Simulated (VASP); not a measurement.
## Ga with r2SCAN: from relaxation to properties

Aim: relax Ga, then compute properties on the relaxed cell. The steps: full relaxation (r2SCAN), second relaxation, single point with fields (r2SCAN), band structure (r2SCAN), density of states (r2SCAN), optical spectrum (r2SCAN), volume scan with r2SCAN and fit for r2SCAN. The start is a cell from a database of measured crystal structures.

Calculated with VASP 6.6.1; r2SCAN; plane waves and PAW (Ga_d).

## (1) The structure

Before any relaxation, the start is as follows. Symmetry: Cmce, No. 64, orthorhombic system. The conventional cell has a = 4.511 Å, b = 7.645 Å, c = 4.517 Å, α = 90.00°, β = 90.00°, γ = 90.00°. Nearest to Ga lie 5 Ga at 2.44 to 2.74 Å.

Structure file:

```xyz
4
Lattice="2.2553 -3.8224 0.0000 2.2553 3.8224 0.0000 0.0000 0.0000 4.5167" Properties=species:S:1:pos:R:3 pbc="T T T"
Ga    2.2553   -2.6566    4.1621
Ga    2.2553    1.1658    2.6129
Ga    2.2553    2.6566    0.3546
Ga    2.2553   -1.1658    1.9038
```

## (2) Full relaxation (r2SCAN)

Properties are meant for the cell that this level of theory prefers, so cell and atoms are relaxed first (ISIF = 3) until forces and stress are small; EDIFFG sets the threshold. r2SCAN adds the kinetic-energy density, costs more than a GGA and is run with LASPH.

Input file INCAR:

```
SYSTEM = Ga
PREC = Accurate
ENCUT = 400
EDIFF = 1E-06
NELM = 100
ISMEAR = 1
SIGMA = 0.2
LREAL = .FALSE.
ALGO = Normal
METAGGA = R2SCAN
LASPH = .TRUE.
NBANDS = 32
LORBIT = 11
LWAVE = .FALSE.
LCHARG = .FALSE.
KPAR = 4
IBRION = 2
NSW = 60
ISIF = 3
EDIFFG = -0.01
```

Input file POSCAR:

```
Ga
1.0
    2.2553500000     -3.8224000000      0.0000000000
    2.2553500000      3.8224000000      0.0000000000
    0.0000000000      0.0000000000      4.5167000000
Ga
4
Direct
    0.8475000000      0.1525000000      0.9215000000
    0.3475000000      0.6525000000      0.5785000000
    0.1525000000      0.8475000000      0.0785000000
    0.6525000000      0.3475000000      0.4215000000
```

Input file KPOINTS:

```
Automatic mesh
0
Gamma
5 5 4
0 0 0
```

PAW data sets: Ga_d (PBE family, release 64).

Launch:

```bash
> mpirun -np 4 vasp_std
```

What it wrote:

```text
[banner, memory and clock lines left out]
running    4 mpi-ranks, on    1 nodes
 distrk:  each k-point on    1 cores,    4 groups
 distr:  one band on    1 cores,    1 groups

 POSCAR found type information on POSCAR Ga
 POSCAR found :  1 types and       4 ions
|                                                                             |
|               ----> ADVICE to this user running VASP <----                  |
|                                                                             |
|     You enforced a specific xc type in the INCAR file but a different       |
|     [... a line on the potential file left out ...]
|     I HOPE YOU KNOW WHAT YOU ARE DOING!                                     |
|                                                                             |

 LDA part: xc-table for (None), standard interpolation
 POSCAR, INCAR and KPOINTS ok, starting setup
 FFT: planning ... GRIDC
 FFT: planning ... GRID_SOFT
 FFT: planning ... GRID
 WAVECAR not read
 entering main loop
       N       E                     dE             d eps       ncg     rms          rms(c)
DAV:   1     0.299178317389E+03    0.29918E+03   -0.23117E+04  1784   0.271E+03
DAV:   2    -0.120247167792E+02   -0.31120E+03   -0.30485E+03  1816   0.525E+02
DAV:   3    -0.496749143156E+02   -0.37650E+02   -0.37364E+02  2040   0.143E+02
DAV:   4    -0.506409902721E+02   -0.96608E+00   -0.96508E+00  1808   0.280E+01
DAV:   5    -0.506634544682E+02   -0.22464E-01   -0.22462E-01  2208   0.421E+00    0.256E+00
DAV:   6    -0.457955410428E+02    0.48679E+01   -0.13715E+00  2080   0.150E+01    0.148E+00
DAV:   7    -0.458098484212E+02   -0.14307E-01   -0.91906E-02  2040   0.346E+00    0.720E-01
DAV:   8    -0.458195129163E+02   -0.96645E-02   -0.24581E-02  2232   0.131E+00    0.145E-01
DAV:   9    -0.458182371556E+02    0.12758E-02   -0.11049E-02  2064   0.145E+00    0.436E-02
DAV:  10    -0.458181933552E+02    0.43800E-04   -0.59955E-04  1832   0.173E-01    0.323E-02
DAV:  11    -0.458181218800E+02    0.71475E-04   -0.16182E-04  2232   0.167E-01    0.123E-02
DAV:  12    -0.458181148976E+02    0.69824E-05   -0.85166E-05  2288   0.114E-01    0.282E-03
DAV:  13    -0.458181144532E+02    0.44442E-06   -0.67167E-06  1656   0.219E-02
   1 F= -.45818114E+02 E0= -.45817016E+02  d E =-.458181E+02
 curvature:   0.00 expect dE= 0.000E+00 dE for cont linesearch  0.000E+00
 trial: gam= 0.00000 g(F)=  0.541E-01 g(S)=  0.297E-01 ort = 0.000E+00 (trialstep = 0.100E+01)
 search vector abs. value=  0.838E-01
 bond charge predicted
       N       E                     dE             d eps       ncg     rms          rms(c)
DAV:   1    -0.462727683075E+02   -0.45465E+00   -0.15625E+01  2072   0.351E+01    0.422E+00
DAV:   2    -0.459539232009E+02    0.31885E+00   -0.14671E+00  2048   0.157E+01    0.189E+00
DAV:   3    -0.458661662640E+02    0.87757E-01   -0.15609E-01  2696   0.408E+00    0.501E-01
DAV:   4    -0.458561826005E+02    0.99837E-02   -0.21300E-02  1952   0.126E+00    0.364E-02
DAV:   5    -0.458560670214E+02    0.11558E-03   -0.20515E-03  2040   0.476E-01    0.243E-02
DAV:   6    -0.458560410808E+02    0.25941E-04   -0.15089E-04  1976   0.128E-01    0.745E-03
DAV:   7    -0.458560222588E+02    0.18822E-04   -0.17697E-05  2536   0.356E-02    0.252E-03
DAV:   8    -0.458560121997E+02    0.10059E-04   -0.11309E-06  1112   0.994E-03    0.429E-04
DAV:   9    -0.458560111406E+02    0.10592E-05   -0.25065E-07   976   0.502E-03    0.294E-04
DAV:  10    -0.458560112004E+02   -0.59863E-07   -0.79475E-08   968   0.307E-03
   2 F= -.45856011E+02 E0= -.45855148E+02  d E =-.378967E-01
[... from here on, the cycles between the ionic steps are left out ...]
   3 F= -.45856201E+02 E0= -.45855318E+02  d E =-.380862E-01
   4 F= -.45858935E+02 E0= -.45858081E+02  d E =-.273441E-02
   5 F= -.45859950E+02 E0= -.45859098E+02  d E =-.374924E-02
   6 F= -.45860855E+02 E0= -.45859821E+02  d E =-.904753E-03
   7 F= -.45861316E+02 E0= -.45860024E+02  d E =-.136635E-02
   8 F= -.45862057E+02 E0= -.45860660E+02  d E =-.740469E-03
   9 F= -.45862109E+02 E0= -.45860689E+02  d E =-.793252E-03
  10 F= -.45862116E+02 E0= -.45860687E+02  d E =-.799864E-03
 curvature:  -1.49 expect dE=-0.126E-03 dE for cont linesearch -0.674E-07
 trial: gam= 0.10851 g(F)=  0.152E-04 g(S)=  0.696E-04 ort = 0.890E-05 (trialstep = 0.130E+01)
 search vector abs. value=  0.107E-03
 bond charge predicted
       N       E                     dE             d eps       ncg     rms          rms(c)
DAV:   1    -0.458625503141E+02   -0.43392E-03   -0.26020E-02  2088   0.108E+00    0.129E-01
DAV:   2    -0.458623382846E+02    0.21203E-03   -0.11967E-03  2048   0.463E-01    0.753E-02
DAV:   3    -0.458622058862E+02    0.13240E-03   -0.32533E-04  2600   0.192E-01    0.867E-03
DAV:   4    -0.458622105324E+02   -0.46462E-05   -0.92577E-05  1816   0.965E-02    0.539E-03
DAV:   5    -0.458622065394E+02    0.39929E-05   -0.56225E-06  1608   0.205E-02    0.241E-03
DAV:   6    -0.458622067920E+02   -0.25254E-06   -0.96981E-07   984   0.124E-02
  11 F= -.45862207E+02 E0= -.45860859E+02  d E =-.907222E-04
 trial-energy change:   -0.000091  1 .order   -0.000080   -0.000112   -0.000049
 step:   1.7399(harm=  2.3205)  dis= 0.00117  next Energy=   -45.862215 (dE=-0.993E-04)
 reached required accuracy - stopping structural energy minimisation
```

Run time: 4 min. Hardware: 4 MPI ranks of AMD EPYC 9R45, shared host; peak memory 0.7 GiB; 13 min of CPU time.

The logs omit lines about the potential files and the build; timing stands in the text.

From OUTCAR (step 2):

```text
ion  position               nearest neighbor table
   1  0.847  0.153  0.922-   3 2.44   4 2.71   4 2.71   2 2.74   2 2.74   3 2.79   3 2.79
   2  0.347  0.653  0.578-   4 2.44   3 2.71   3 2.71   1 2.74   1 2.74   4 2.79   4 2.79
   3  0.153  0.847  0.078-   1 2.44   2 2.71   2 2.71   4 2.74   4 2.74   1 2.79   1 2.79
   4  0.653  0.347  0.422-   2 2.44   1 2.71   1 2.71   3 2.74   3 2.74   2 2.79   2 2.79

  LATTYP: Found a base centered orthorhombic cell.
 ALAT       =     4.5107000000
 B/A-ratio  =     1.6948145521
 C/A-ratio  =     1.0013301705

 Subroutine GETGRP returns: Found  8 space group operations
 (whereof  4 operations were pure point group operations)

The static configuration has the point symmetry C_2h.
 The point group associated with its full space group is D_2h.

 Found     27 irreducible k-points:

   k-points           NKPTS =     27   k-points in BZ     NKDIM =     27   number of bands    NBANDS=     32

   dimension x,y,z NGX =    30 NGY =   30 NGZ =   30
   dimension x,y,z NGXF=    60 NGYF=   60 NGZF=   60

   ENCUT  =  400.0 eV  29.40 Ry    5.42 a.u.   7.24  7.24  7.37*2*pi/ulx,y,z

   NELECT =      52.0000    total number of electrons

 k-points in reciprocal lattice and weights: Automatic mesh
   0.00000000  0.00000000  0.00000000       0.010
   0.20000000 -0.00000000  0.00000000       0.040
   0.40000000  0.00000000  0.00000000       0.040
   0.20000000  0.20000000  0.00000000       0.020
   0.40000000  0.20000000  0.00000000       0.040
  -0.40000000  0.20000000  0.00000000       0.040
  -0.20000000  0.20000000  0.00000000       0.020
   0.40000000  0.40000000  0.00000000       0.020
  -0.40000000  0.40000000  0.00000000       0.020
[...]
0.40000000  0.40000000  0.50000000       0.020
  -0.40000000  0.40000000  0.50000000       0.020

 average (electrostatic) potential at core
       1 -70.0173       2 -70.0173       3 -70.0173       4 -70.0173

 E-fermi :   5.1987

 k-point     1 :       0.0000    0.0000    0.0000
  band No.  band energies     occupation
    ...
     22       0.7430      2.00000
     23       1.1312      2.00000
     24       3.2199      2.00000
     25       3.5739      2.00000
     26       4.3416      2.00000
     27       6.1232     -0.00000
     28       6.3125     -0.00000
     29       6.4435     -0.00000
     30      10.7709      0.00000
     31      10.9266      0.00000
    ...

 k-point     2 :       0.2000   -0.0000    0.0000
  band No.  band energies     occupation
    ...
     22      -0.0901      2.00000
     23       1.1992      2.00000
     24       1.3799      2.00000
     25       3.5783      2.00000
     26       4.2055      2.00000
     27       6.6032     -0.00000
     28       7.8293     -0.00000
     29       8.5722     -0.00000
     30       8.7523     -0.00000
     31       9.8732      0.00000
    ...

 k-point     3 :       0.4000    0.0000    0.0000
  band No.  band energies     occupation
    ...
     22      -2.8239      2.00000
     23       1.4883      2.00000
     24       1.6348      2.00000
     25       3.3990      2.00000
     26       3.5991      2.00000
     27       6.4063     -0.00000
     28       6.5357     -0.00000
     29       9.1857     -0.00000
     30       9.8159      0.00000
     31      10.5190      0.00000
    ...

  Total       -0.0219247      0.0204798      0.0123246      0.0000000      0.0000000      0.0000000
  in kB       -0.4617887      0.4313539      0.2595870      0.0000000      0.0000000      0.0000000
  external PRESSURE =       0.0763841 kB  Pullay stress =       0.0000000 kB

  energy-cutoff  :      400.00
  volume of cell :       76.07
      direct lattice vectors                 reciprocal lattice vectors
     2.234511854 -3.784060367 -0.000000000     0.223762518 -0.132133199  0.000000000
     2.234511854  3.784060367  0.000000000     0.223762518  0.132133199 -0.000000000
     0.000000000  0.000000000  4.498119169     0.000000000 -0.000000000  0.222315142

 POSITION                                       TOTAL-FORCE (eV/Angst)
 -----------------------------------------------------------------------------------
      2.23451     -2.60312      4.11201         0.000000     -0.007893     -0.000352
      2.23451      1.18094      2.63517         0.000000     -0.007893      0.000352
      2.23451      2.60312      0.38611         0.000000      0.007893      0.000352
      2.23451     -1.18094      1.86295         0.000000      0.007893     -0.000352
 -----------------------------------------------------------------------------------
    total drift:                                0.000000      0.000000      0.000000

  FREE ENERGIE OF THE ION-ELECTRON SYSTEM (eV)
  ---------------------------------------------------
  free  energy   TOTEN  =       -45.8622067920 eV

  energy  without entropy=      -45.8581628543  energy(sigma->0) =      -45.86085881

 reached required accuracy - stopping structural energy minimisation

 total charge
# of ion       s       p       d       tot
------------------------------------------
    1        0.917   0.750   9.961  11.628
    2        0.917   0.750   9.961  11.628
    3        0.917   0.750   9.961  11.628
    4        0.917   0.750   9.961  11.628
--------------------------------------------------
tot          3.670   3.001  39.843  46.513

[... 3 further parts left out ...]
```

The k-mesh is coarse for a metal. The PAW data sets were made with PBE, which is usual practice but a small mismatch for other functionals. The run keeps the 8 symmetry operations of its start, so it cannot find a distortion of lower symmetry.

The steps of the relaxation:

```
step  energy less that of the first step (eV)  largest force (eV/Å)  pressure (GPa)  volume (Å³)
   1                                   0.0000                0.5293           -1.58        77.88
   2                                  -0.0379                0.0492            0.28        75.72
   3                                  -0.0381                0.0695            0.11        75.89
   4                                  -0.0408                0.0608            0.09        75.95
   5                                  -0.0418                0.0567            0.05        76.03
   6                                  -0.0427                0.0458           -0.02        76.13
   7                                  -0.0432                0.0549           -0.14        76.28
   8                                  -0.0439                0.0201           -0.04        76.14
   9                                  -0.0440                0.0115           -0.01        76.10
  10                                  -0.0440                0.0089            0.00        76.09
  11                                  -0.0441                0.0079            0.01        76.07
```

```
conventional cell, symmetrised  before  after  change
                         a (Å)   4.511  4.469  -0.9 %
                         b (Å)   7.645  7.568  -1.0 %
                         c (Å)   4.517  4.498  -0.4 %
              volume (Å³/atom)   19.47  19.02  -2.3 %
```

The atoms that moved most (Å, as changes of fractional coordinates times the final cell):

| atom | dx | dy | dz | length |
| --- | --- | --- | --- | --- |
| Ga3 | 0.000 | -0.027 | 0.033 | 0.043 |
| Ga1 | 0.000 | 0.027 | -0.033 | 0.043 |
| Ga4 | 0.000 | -0.027 | -0.033 | 0.043 |
| Ga2 | 0.000 | 0.027 | 0.033 | 0.043 |

Final coordinates:

```xyz
4
Lattice="2.2345 -3.7841 0.0000 2.2345 3.7841 0.0000 0.0000 0.0000 4.4981" Properties=species:S:1:pos:R:3 pbc="T T T"
Ga    2.2345   -2.6031    4.1120
Ga    2.2345    1.1809    2.6352
Ga    2.2345    2.6031    0.3861
Ga    2.2345   -1.1809    1.8629
```

This step gave:

| Property | Result |
| --- | --- |
| electrons | 52 |
| bands | 32 |
| irreducible k-points | 27 |
| symmetry operations | 8 |
| free energy (TOTEN) | -45.86 eV |
| energy at zero smearing | -45.86 eV |
| Fermi energy | 5.199 eV |
| pressure | 0.007638 GPa |
| metallic | yes |
| SCF cycles over all ionic steps | 88 |

It ends with a largest force of 0.008 eV/Å and a pressure of 0.01 GPa. The volume lies -2.3 % from that of the database's start, which holds the thermal and zero-point expansion of its experiment.

[end of part 1 of 5]

[Lines on the potential files, build, host, timing and source positions are cut from VASP's logs without a mark.]

[Logs are printed without paths, hosts, clocks, repeated set-up lines and the standing remarks that a program may print on its own settings, such as how far it seeks lower states.]

[Hosts, paths, dates, database ids (printed as entryN), source tags and the programs' standing remarks are cut or masked in the printed files.]

[A measured line is paired with the nearest computed mode of its activity, which favours agreement.]

[In band tables of VASP the shares of atoms and orbitals are scaled to a sum of 1 inside the atoms' spheres.]
